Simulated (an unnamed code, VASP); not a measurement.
**SnS2 (Berndtite-2T): VASP beside the unnamed code**

Aim: how closely do two programs agree when they are given the same cell, functional and k mesh? The cell is taken from a series of runs on this material, whose earlier steps may have relaxed, scaled, displaced or heated it; both programs get it as it stands. Other levels of theory on this material are compared in a session of their own.

Main program and level: unnamed code; plane waves, with VASP 6.6.1 beside it; LDA and PBEsol.

### 1. Starting point

It takes space group P-3m1 (No. 164, trigonal). Conventional cell: a = 3.639 Å, b = 3.639 Å, c = 5.868 Å, α = 90.00°, β = 90.00°, γ = 120.00°. Nearest to Sn lie 6 S at 2.56 Å. Nearest to S lie 3 Sn at 2.56 Å. Farther neighbours and most contacts between anions are not listed.

### 2. The unnamed code: single point, LDA

Unnamed-code runs on PAW files that the input asks for by source.

A single point takes one fixed geometry, so differences don't come from the geometry; what else differs is listed under the comparison.

input.yaml reads:

```yaml
crystal:
  lattice:
    - [3.639, 0.0, 0.0]
    - [-1.8195, 3.1514664444, 0.0]
    - [0.0, 0.0, 5.868]
  atoms:
    - { symbol: Sn, position: [0.0, 0.0, 0.0] }
    - { symbol: S, position: [0.6666666667, 0.3333333333, 0.75] }
    - { symbol: S, position: [0.3333333333, 0.6666666667, 0.25] }
kpoints:
  mp_grid: { grid: [6, 6, 4] }
scf:
  occupations: { method: fermi_dirac, width: 0.02 }
  n_extra_bands: 8
hamiltonian:
  xc: lda
  pseudopotentials: { kind: paw, source: dft }
output:
  forces: true
  core_levels:
    shells: { Sn: ["3d"] }
    counted_from: conduction_bottom
    add_spin: false
```

Launch:

```sh
> dft run input.yaml --threads 4 --pin off --max-ram 8192MiB --backend cpu --events-out ev --progress --plain --runs-dir out
```

Numbers of over 12 decimals in the logs are rounded to 6 here.

Output:

```text
scf.n_extra_bands = 8 over 17 filled bands (N_el = 34.0): the run solves 25 bands
Engine: dft, aarch64-unknown-linux-gnu
Pseudopotentials: kind: paw
Pseudopotential: Sn, paw, valence charge 22, recommended cutoff 640 eV (normal), Sn.paw
Pseudopotential: S, paw, valence charge 6, recommended cutoff 510 eV (normal), S.paw
Functional definition: SPW92
  exchange = slater_x
  correlation = pw_c
Crystal: 3 atoms, lattice volume = 67.295 Å³
Basis set: ecut = 640 eV, 2503 PW (Γ)
Bands: 25, of which v1, the nominal top of the filled ones, is band 17 counted from 1 (16 counted from 0)
Symmetry: 12 space group operations
Space group: P-3m1 (ITA 164), of the structure as read, at distance tolerance 4.1e-5 Å
k-points: 24 of 144
Non-local potential: Sn, projectors of the file, l = 0: 3, l = 1: 3, l = 2: 3, l = 3: 2
Non-local potential: S, projectors of the file, l = 0: 2, l = 1: 2, l = 2: 2
PAW form: soft (Blöchl's): semilocal exchange-correlation on the pseudo side does not see the compensation charge
PAW frozen core: Sn, regenerated for the run's functional, and the local potential with it (the file was generated under x = pbe(κ = 0.804, μ = 0.219515), c = pbe(β = 0.066725))
PAW frozen core: S, regenerated for the run's functional, and the local potential with it (the file was generated under x = pbe(κ = 0.804, μ = 0.219515), c = pbe(β = 0.066725))
PAW one-centre angular grid: Sn, 590 points (default); XC on 64 Gauss nodes
PAW one-centre angular grid: S, 110 points (default); XC on 64 Gauss nodes
Initial density: superposition of atomic densities (chi_scale 0.1, normalization cell, long waves kept (reshape's long-wave potential 0.09 eV rms))
Initial wavefunctions: pseudopotential atomic-orbital guess
Functional: x = slater, c = lda
SCF iter   1: F=—  HF=-11320.993496 eV  |F-HF|=—  |Δ(HF+E_count)|=         —  Δρ=3.28e-2  dr2=1.05e0  ethr=3.10e-3  ⟨swp⟩=7.0  Hψ=3311  notcnv=0
preconditioner: auto → Resta (q_TF=auto, 2.435 Å⁻¹)  ε∞=2.6  [insulator: Δε(μ)=1.273 eV  Ē_g=18.520 eV  σ=0.020 eV  W_gap=1.00  n_scr=22 (ndim 8)  ℏωp=23.1 eV  f_vac=0.020  D(μ)=0.00/eV (n_scr^D=0)  ε∞_Penn≈2.6]
SCF iter   2: F=—  HF=-11320.706260 eV  |F-HF|=—  |Δ(HF+E_count)|=   2.87e-1  Δρ=1.53e-2  dr2=1.32e-1  ethr=3.08e-3  ⟨swp⟩=2.8  Hψ=964  notcnv=0  defer=72
SCF iter   3: F=—  HF=-11320.675116 eV  |F-HF|=—  |Δ(HF+E_count)|=   3.11e-2  Δρ=4.48e-3  dr2=8.61e-3  ethr=3.87e-4  ⟨swp⟩=2.5  Hψ=797  notcnv=0  defer=72
SCF iter   4: F=—  HF=-11320.674432 eV  |F-HF|=—  |Δ(HF+E_count)|=   6.83e-4  Δρ=9.67e-4  dr2=6.35e-4  ethr=2.53e-5  ⟨swp⟩=2.3  Hψ=848  notcnv=0  defer=72
SCF iter   5: F=—  HF=-11320.674413 eV  |F-HF|=—  |Δ(HF+E_count)|=   1.97e-5  Δρ=2.03e-4  dr2=2.32e-5  ethr=1.87e-6  ⟨swp⟩=2.4  Hψ=749  notcnv=0  defer=72
SCF iter   6: F=—  HF=-11320.674433 eV  |F-HF|=—  |Δ(HF+E_count)|=   2.05e-5  Δρ=4.58e-5  dr2=2.85e-6  ethr=6.82e-8  ⟨swp⟩=2.0  Hψ=732  notcnv=0  defer=72
SCF iter   7: F=—  HF=-11320.674433 eV  |F-HF|=—  |Δ(HF+E_count)|=   6.11e-7  Δρ=1.47e-5  dr2=2.06e-7  ethr=8.38e-9  ⟨swp⟩=2.1  Hψ=651  notcnv=0  defer=72
SCF iter   8: F=-11320.674433 eV  HF=-11320.674433 eV  |F-HF|=6.13e-9  |Δ(HF+E_count)|=   8.86e-9  Δρ=2.82e-6  dr2=1.08e-8  ethr=2.94e-10  ⟨swp⟩=12.2  Hψ=3373  notcnv=0
SCF 1 converged in 8 iterations: F = -11320.674433 eV  dr2 = 1.08e-8
  greatest PAW one-centre occupation: 1.001 electrons in one spin orbital (limit 2), on the Sn atom at site 0 (counted from 0), in its partial waves of l = 0
── core hole 1/1: 3d of Sn 0 ──
── 3d of Sn 0: 485.290 eV over the cell without the hole, in 8 iterations ──
SCF converged after 8 iterations
Free energy (F): -11320.674433 eV
Harris-Foulkes:  -11320.674433 eV  (|F-HF|=6.13e-9)
Internal energy: -11320.674433 eV  (E = F + TS)
E sigma→0 (E₀):  -11320.674433 eV
Fermi energy:    7.942871 eV
--- Per-component energies (eV) ---
  E_band       = -803.516138
  E_kinetic    = 1023.024252
  E_local      = -6760.068426  (includes V_loc(G=0)·N_el)
  E_nonlocal   = 380.473407
  E_hartree    = 2826.270372
  E_xc         = -371.216545
  E_vxc        = -454.130064  (∫ρ·V_xc dr)
  E_paw        = -5383.382995  (= ΣΔE_a)
  E_vpaw       = -645.351516  (= ΣTr[D̂ρ^β])
  E_aug_tail   = -0.000001  (compensation charges beyond the density's cutoff)
  E_ewald      = -3036.927371
  E_core_change = 1.152874  (= ΣΔE_core)
  E_smearing   = -0.000000  (= −TS)
  E_closure    = -0.000000  (closes the sum)
  Σ components = -11320.674433   (vs F -11320.674433, Δ=0.00e0)
--- Forces (eV/Å), atoms counted from 1 ---
  atom   1  Sn    -0.00000000    -0.00000000     0.00000000
  atom   2  S      0.00000000    -0.00000000     0.00414732
  atom   3  S      0.00000000     0.00000000    -0.00414732
  max |Σ_I F_I| component: 7.40e-17 eV/Å
--- Band table (eV; the first three rows and the last of 24) ---
  k-point 0: bands = [... 13 lower, 6.6367, 6.9394, 6.9394, 7.3157, 9.0388, 10.7507, 12.5820, 12.5820, ... 4 higher]
  k-point 1: bands = [... 13 lower, 6.5855, 6.5855, 7.0180, 7.0180, 9.7859, 10.7955, 12.4438, 12.4438, ... 4 higher]
  k-point 2: bands = [... 13 lower, 6.5486, 6.5486, 7.0831, 7.0831, 10.2709, 10.8299, 12.3140, 12.3140, ... 4 higher]
  k-point 23: bands = [... 13 lower, 3.1320, 3.6124, 6.9545, 6.9545, 10.2661, 12.4811, 12.4811, 14.2138, ... 4 higher]
--- Core levels from the conduction bottom, as differences alone (as output.core_levels.counted_from types it; a hole's nearest image at 3.6 Å) ---
  the holes have no spin, as output.core_levels.add_spin types it
  atom         alike  shell      binding/eV   shift/eV difference/eV images/eV   SCF
  Sn 0             1     3d               –     +0.000       485.290         –     8
  the dataset of Sn with a 3d hole: scattering error 0.003 eV; free atom: Dirac core, large and small components
  the two lines of Sn's 3d: 3d3/2 +5.041 eV and 3d5/2 -3.361 eV off its levels, 2 : 3 in strength
```

Elapsed: 3.6 s, on 4 threads of Arm Neoverse V2, shared host; peak memory 0.42 GiB.

In the SCF lines HF is the Harris–Foulkes energy and dr2 the Hartree energy of the density residual, in eV; the loop may stop once dr2 is under the threshold and the program's other checks hold. Hψ counts applications of the Hamiltonian.

### 3. VASP: single point, LDA

The same cell, functional (in two slightly different forms), mesh and smearing now go to VASP, with its own data sets.

Lines of VASP's logs that name or quote its potential files are left out.

INCAR reads:

```
SYSTEM = SnS2
PREC = Accurate
ENCUT = 400
EDIFF = 1E-06
NELM = 120
ISMEAR = -1
SIGMA = 0.02
LREAL = .FALSE.
ALGO = Normal
GGA = PW92
NBANDS = 19
LORBIT = 11
LWAVE = .FALSE.
LCHARG = .FALSE.
ISIF = 2
LASPH = .TRUE.
GGA_COMPAT = .FALSE.
EFERMI = MIDGAP
KPAR = 2
```

POSCAR reads:

```
SnS2
1.0
    3.6390000000      0.0000000000      0.0000000000
   -1.8195000000      3.1514664444      0.0000000000
    0.0000000000      0.0000000000      5.8680000000
Sn S
1 2
Direct
    0.0000000000      0.0000000000      0.0000000000
    0.6666666667      0.3333333333      0.7500000000
    0.3333333333      0.6666666667      0.2500000000
```

KPOINTS reads:

```
Automatic mesh
0
Gamma
6 6 4
0 0 0
```

PAW data sets: Sn_d and S (LDA family, release 64).

Launch:

```sh
> mpirun -np 2 vasp_std
```

Output:

```text
[banner, memory and clock lines left out]
running    2 mpi-ranks, on    1 nodes
 distrk:  each k-point on    1 cores,    2 groups
 distr:  one band on    1 cores,    1 groups

 POSCAR found type information on POSCAR SnS
 POSCAR found :  2 types and       3 ions
|                                                                             |
|               ----> ADVICE to this user running VASP <----                  |
|                                                                             |
|     You enforced a specific xc type in the INCAR file but a different       |
|     [... a line on the potential file left out ...]
|     I HOPE YOU KNOW WHAT YOU ARE DOING!                                     |
|                                                                             |

 LDA part: xc-table for (Slater(with rela. corr.)+PW92), standard interpolation
 POSCAR, INCAR and KPOINTS ok, starting setup
 FFT: planning ... GRIDC
 FFT: planning ... GRID_SOFT
 FFT: planning ... GRID
 WAVECAR not read
 entering main loop
       N       E                     dE             d eps       ncg     rms          rms(c)
DAV:   1     0.188955855787E+03    0.18896E+03   -0.10942E+04   941   0.139E+03
DAV:   2     0.537850987509E+01   -0.18358E+03   -0.17797E+03   954   0.365E+02
DAV:   3    -0.149340780013E+02   -0.20313E+02   -0.19856E+02  1151   0.112E+02
DAV:   4    -0.155664642930E+02   -0.63239E+00   -0.63134E+00  1132   0.213E+01
DAV:   5    -0.155844429452E+02   -0.17979E-01   -0.17977E-01  1283   0.355E+00    0.870E+00
DAV:   6    -0.151062127816E+02    0.47823E+00   -0.95024E-01  1385   0.108E+01    0.613E+00
DAV:   7    -0.150612956715E+02    0.44917E-01   -0.26404E-01  1135   0.327E+00    0.178E+00
DAV:   8    -0.150564737726E+02    0.48219E-02   -0.26065E-02  1218   0.157E+00    0.603E-01
DAV:   9    -0.150560585734E+02    0.41520E-03   -0.20605E-03  1060   0.347E-01    0.155E-01
DAV:  10    -0.150560538696E+02    0.47038E-05   -0.33120E-04  1191   0.124E-01    0.688E-02
DAV:  11    -0.150560550053E+02   -0.11357E-05   -0.25633E-05  1022   0.323E-02    0.138E-02
DAV:  12    -0.150560545754E+02    0.42988E-06   -0.18421E-06   732   0.995E-03
   1 F= -.15056055E+02 E0= -.15056055E+02  d E =-.453839E-15
```

OUTCAR, selected parts (step 3):

```text
ion  position               nearest neighbor table
   1  0.000  0.000  0.000-   2 2.56   3 2.56   2 2.56   3 2.56   2 2.56   3 2.56
   2  0.667  0.333  0.750-   1 2.56   1 2.56   1 2.56
   3  0.333  0.667  0.250-   1 2.56   1 2.56   1 2.56

  LATTYP: Found a hexagonal cell.
 ALAT       =     3.6390000000
 C/A-ratio  =     1.6125309151

 Subroutine GETGRP returns: Found 12 space group operations
 (whereof 12 operations were pure point group operations)

The static configuration has the point symmetry D_3d.

 Found     24 irreducible k-points:

   k-points           NKPTS =     24   k-points in BZ     NKDIM =     24   number of bands    NBANDS=     19

   dimension x,y,z NGX =    24 NGY =   24 NGZ =   40
   dimension x,y,z NGXF=    48 NGYF=   48 NGZF=   80

   ENCUT  =  400.0 eV  29.40 Ry    5.42 a.u.   5.93  5.93  9.57*2*pi/ulx,y,z

   NELECT =      26.0000    total number of electrons

 k-points in reciprocal lattice and weights: Automatic mesh
   0.00000000  0.00000000  0.00000000       0.007
   0.16666667  0.00000000  0.00000000       0.042
   0.33333333  0.00000000  0.00000000       0.042
   0.50000000  0.00000000  0.00000000       0.021
   0.16666667  0.16666667  0.00000000       0.042
   0.33333333  0.16666667  0.00000000       0.083
   0.33333333  0.33333333  0.00000000       0.014
   0.00000000  0.00000000  0.25000000       0.014
   0.16666667  0.00000000  0.25000000       0.042
[...]
0.33333333  0.16666667  0.50000000       0.083
   0.33333333  0.33333333  0.50000000       0.014

 average (electrostatic) potential at core
       1-101.5410       2 -86.2877       3 -86.2877

 E-fermi :   5.3104

 k-point     1 :       0.0000    0.0000    0.0000
  band No.  band energies     occupation
    ...
      9       3.9870      2.00000
     10       3.9870      2.00000
     11       4.2883      2.00000
     12       4.2883      2.00000
     13       4.6556      2.00000
     14       6.4278      0.00000
     15       8.1141      0.00000
     16       9.9500      0.00000
     17       9.9500      0.00000
     18      13.5003      0.00000
    ...

 k-point     2 :       0.1667    0.0000    0.0000
  band No.  band energies     occupation
    ...
      9       2.0568      2.00000
     10       3.2068      2.00000
     11       3.2106      2.00000
     12       4.5282      2.00000
     13       4.6109      2.00000
     14       7.4440      0.00000
     15       8.9400      0.00000
     16      10.0027      0.00000
     17      10.4414      0.00000
     18      12.4202      0.00000
    ...

 k-point     3 :       0.3333    0.0000    0.0000
  band No.  band energies     occupation
    ...
      9       0.6036      2.00000
     10       1.8608      2.00000
     11       2.3651      2.00000
     12       4.1559      2.00000
     13       4.4433      2.00000
     14       6.6535      0.00000
     15       9.1717      0.00000
     16      10.7380      0.00000
     17      10.8188      0.00000
     18      11.7700      0.00000
    ...

  Total       -0.2855523     -0.2855523     -0.3507434      0.0000000     -0.0000000      0.0000000
  in kB       -6.7984732     -6.7984732     -8.3505526      0.0000000     -0.0000000      0.0000000
  external PRESSURE =      -7.3158330 kB  Pullay stress =       0.0000000 kB

  energy-cutoff  :      400.00
  volume of cell :       67.30
      direct lattice vectors                 reciprocal lattice vectors
     3.639000000  0.000000000  0.000000000     0.274800769  0.158656298  0.000000000
    -1.819500000  3.151466444  0.000000000     0.000000000  0.317312596  0.000000000
     0.000000000  0.000000000  5.868000000     0.000000000  0.000000000  0.170415815

 POSITION                                       TOTAL-FORCE (eV/Angst)
 -----------------------------------------------------------------------------------
      0.00000      0.00000      0.00000         0.000000      0.000000      0.000000
      1.81950      1.05049      4.40100        -0.000000     -0.000000      0.013662
     -0.00000      2.10098      1.46700         0.000000      0.000000     -0.013662
 -----------------------------------------------------------------------------------
    total drift:                               -0.000000      0.000000      0.000000

  FREE ENERGIE OF THE ION-ELECTRON SYSTEM (eV)
  ---------------------------------------------------
  free  energy   TOTEN  =       -15.0560545754 eV

  energy  without entropy=      -15.0560545754  energy(sigma->0) =      -15.05605458

 total charge
# of ion       s       p       d       tot
------------------------------------------
    1        1.039   1.083  10.150  12.272
    2        1.366   2.322   0.000   3.688
    3        1.366   2.322   0.000   3.688
--------------------------------------------------
tot          3.771   5.727  10.150  19.647

[... 3 further parts left out ...]
```

The run ends at a pressure of -0.73 GPa, with forces up to 0.014 eV/Å.

### 4. Differences

Known differences besides the potentials themselves: the data sets hold 34 valence electrons in the unnamed code (on PAW files that the input asks for by source) and 26 in VASP; the cutoff is 640 eV in the unnamed code and 400 eV in VASP; VASP's log shows a relativistic correction to its local exchange, the unnamed code's none. Total energies have different zeros and are not compared.

Both answers:

| quantity | unnamed code | VASP | difference |
| --- | --- | --- | --- |
| gap on the k mesh (eV) | 1.282 | 1.310 | -0.028 |

The largest component of a force difference here is 10 meV/Å. A gap on the mesh is an upper bound, since the band edges may lie between its points.

(Part 1 of 2 ends here.)

[Lines on the potential files, build, host, timing and source positions are cut from VASP's logs without a mark.]

[Logs are printed without paths, hosts, clocks, repeated set-up lines and the standing remarks that a program may print on its own settings, such as how far it seeks lower states.]

[Hosts, paths, dates, database ids (printed as entryN), source tags and the programs' standing remarks are cut or masked in the printed files.]

[VASP runs that did not converge can be left out without a line of their own.]
